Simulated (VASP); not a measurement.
# ZrZn (Pm-3m) in VASP: a series of runs, part 2 of 2

VASP 6.6.1. The steps go on from the part before.

### 4 Single point, PBEsol (18.93 Å³/atom)

This run uses another cell than the first one, of 18.93 Å³/atom.

Contents of INCAR:

```
PREC = Accurate ; ENCUT = 520
EDIFF = 1E-6 ; ISMEAR = -1
SIGMA = 0.08 ; LREAL = F
LASPH = T ; NELM = 80
ALGO = Normal ; ISIF = 2
LWAVE = F ; LCHARG = F
GGA = PS ; NBANDS = 19
```

Contents of KPOINTS:

```
regular mesh
0
Gamma
  10 10 10
```

Contents of POSCAR:

```
ZrZn
1.0
    3.3580933591      0.0000000000      0.0000000000
    0.0000000000      3.3580933591      0.0000000000
    0.0000000000      0.0000000000      3.3580933591
Zr Zn
1 1
Direct
    0.5000000000      0.5000000000      0.5000000000
    0.0000000000      0.0000000000      0.0000000000
```

Command:

```console
cat potpaw_PBE.64/Zr_sv/POTCAR potpaw_PBE.64/Zn/POTCAR > POTCAR
mpirun -np 1 vasp_std > vasp.out
```

Run time: 35 s. Hardware: 1 thread of Intel Xeon 6975P-C, shared host; peak memory 0.18 GiB.

Results (log left out):

```yaml
Free_energy: -11.2308 eV
Pressure: -5.9 GPa
Band_gap_on_the_k_mesh: zero (bands 12 and 13 overlap by 0.32 eV)
```

Levels at points of the mesh, in eV from the Fermi level:
```csv
k point,band 8,band 9,band 10,band 11,band 12,band 13,band 14,band 15,band 16,band 17
"(0.00, 0.00, 0.00)",-6.91,-6.91,-6.91,-0.87,-0.87,3.36,3.36,3.36,5.37,5.37
"(0.50, 0.00, 0.00)",-6.95,-6.87,-4.24,-4.02,-0.57,0.69,0.69,3.42,4.93,8.74
"(0.50, 0.50, 0.00)",-7.05,-6.71,-4.31,-0.44,-0.29,-0.29,2.00,2.00,4.66,6.64
"(0.50, 0.50, 0.50)",-6.70,-6.70,-2.63,-2.63,-2.63,0.30,4.79,4.79,5.64,5.64
```

Caveat: the cell is stretched beyond the rest volume of this level; the PAW data sets were made with another functional, which shifts forces and pressure a little.

### 5 Single point, PBEsol (19.31 Å³/atom)

This run uses another cell than the first one, of 19.31 Å³/atom.

Contents of INCAR:

```
SYSTEM = ZrZn
PREC     = Accurate       ! precision mode
ENCUT    = 520            ! plane-wave cutoff, eV
EDIFF    = 1E-7           ! SCF threshold, eV
ISMEAR   = -1             ! smearing method
SIGMA    = 0.08           ! smearing width, eV
LREAL    = .False.        ! projectors in reciprocal space
LASPH    = .True.         ! aspherical terms in the spheres
NELM     = 80             ! most SCF steps
ALGO     = Normal         ! electronic algorithm
ISIF     = 2              ! what is computed and relaxed
LWAVE    = .False.        ! write WAVECAR
LCHARG   = .False.        ! write CHGCAR
GGA      = PS             ! functional
NBANDS   = 19             ! bands
```

Contents of KPOINTS:

```
Automatic mesh
0
Gamma
  10 10 10
  0 0 0
```

Contents of POSCAR:

```
ZrZn
1.0
    3.3798997711      0.0000000000      0.0000000000
    0.0000000000      3.3798997711      0.0000000000
    0.0000000000      0.0000000000      3.3798997711
Zr Zn
1 1
Direct
    0.5000000000      0.5000000000      0.5000000000
    0.0000000000      0.0000000000      0.0000000000
```

Command:

```console
cat potpaw_PBE.64/Zr_sv/POTCAR potpaw_PBE.64/Zn/POTCAR > POTCAR
mpirun -np 1 vasp_std > vasp.out
```

Wall time 35 s (1 thread of Intel Xeon 6975P-C, shared host); peak memory 0.18 GiB.

The run converged. Its results:

- Free energy: -11.1995 eV
- Pressure: -7.6 GPa
- Band gap on the k mesh: zero (bands 12 and 13 overlap by 0.33 eV)

Levels at points of the mesh, in eV from the Fermi level:
```csv
k point,band 9,band 10,band 11,band 12,band 13,band 14,band 15,band 16
"(0.00, 0.00, 0.00)",-6.88,-6.88,-0.85,-0.85,3.27,3.27,3.27,5.29
"(0.50, 0.00, 0.00)",-6.84,-4.23,-3.97,-0.55,0.68,0.68,3.34,4.81
"(0.50, 0.50, 0.00)",-6.68,-4.26,-0.45,-0.31,-0.31,1.95,1.95,4.54
"(0.50, 0.50, 0.50)",-6.68,-2.57,-2.57,-2.57,0.25,4.66,4.66,5.51
```

Caveat: the cell is stretched beyond the rest volume of this level; the PAW data sets were made with another functional, which shifts forces and pressure a little.

### 6 Single point, PBEsol (19.68 Å³/atom)

This run uses another cell than the first one, of 19.68 Å³/atom.

Contents of INCAR:

```
SYSTEM = ZrZn
PREC     = Accurate       ! precision mode
ENCUT    = 520            ! plane-wave cutoff, eV
EDIFF    = 1E-6           ! SCF threshold, eV
ISMEAR   = -1             ! smearing method
SIGMA    = 0.08           ! smearing width, eV
LREAL    = .False.        ! projectors in reciprocal space
LASPH    = .True.         ! aspherical terms in the spheres
NELM     = 60             ! most SCF steps
ALGO     = Normal         ! electronic algorithm
ISIF     = 2              ! what is computed and relaxed
LWAVE    = .False.        ! write WAVECAR
LCHARG   = .True.         ! write CHGCAR
GGA      = PS             ! functional
LELF     = .True.         ! ELF
LVHAR    = .True.       
NBANDS   = 19             ! bands
```

KPOINTS is that of step 5.

Contents of POSCAR:

```
ZrZn
1.0
    3.4014283756      0.0000000000      0.0000000000
    0.0000000000      3.4014283756      0.0000000000
    0.0000000000      0.0000000000      3.4014283756
Zr Zn
1 1
Direct
    0.5000000000      0.5000000000      0.5000000000
    0.0000000000      0.0000000000      0.0000000000
```

Potentials or basis: VASP PAW PBE potentials, release 64 (Zr_sv, Zn).

Command:

```console
cat potpaw_PBE.64/Zr_sv/POTCAR potpaw_PBE.64/Zn/POTCAR > POTCAR
mpirun -np 1 vasp_std > vasp.out
```

Run time: 36 s. Hardware: 1 thread of Intel Xeon 6975P-C, shared host; peak memory 0.18 GiB.

The run converged. Its results:

| Item | Value |
| --- | --- |
| Free energy | -11.1607 eV |
| Pressure | -9.2 GPa |
| Band gap on the k mesh | zero (bands 12 and 13 overlap by 0.33 eV) |

Levels at points of the mesh, in eV from the Fermi level:
```
           k point  band 10  band 11  band 12  band 13  band 14  band 15
(0.00, 0.00, 0.00)    -6.85    -0.83    -0.83     3.19     3.19     3.19
(0.50, 0.00, 0.00)    -4.23    -3.93    -0.53     0.68     0.68     3.26
(0.50, 0.50, 0.00)    -4.21    -0.45    -0.32    -0.32     1.91     1.91
(0.50, 0.50, 0.50)    -2.50    -2.50    -2.50     0.20     4.55     4.55
```

Caveat: the cell is stretched beyond the rest volume of this level; the PAW data sets were made with another functional, which shifts forces and pressure a little.

### 7 The runs side by side

| cell | gap on the mesh (eV) | pressure (GPa) |
| --- | --- | --- |
| a = 3.325 Å, 2 atoms | none | -3.0 |
| a = 3.347 Å, 2 atoms | none | -5.0 |
| a = 3.358 Å, 2 atoms | none | -5.9 |
| a = 3.380 Å, 2 atoms | none | -7.6 |
| a = 3.401 Å, 2 atoms | none | -9.2 |

Alike in all rows: task single point; level PBEsol; potentials or basis VASP PAW PBE potentials, release 64 (Zr_sv, Zn); no spin polarisation; k mesh 10 × 10 × 10; cutoff (eV) 520; smearing fermi-dirac 0.08 eV.

Caveats: the cell is stretched beyond the rest volume of this level; the PAW data sets were made with another functional, which shifts forces and pressure a little.

Absolute energies hang on the potentials; compare differences alone.
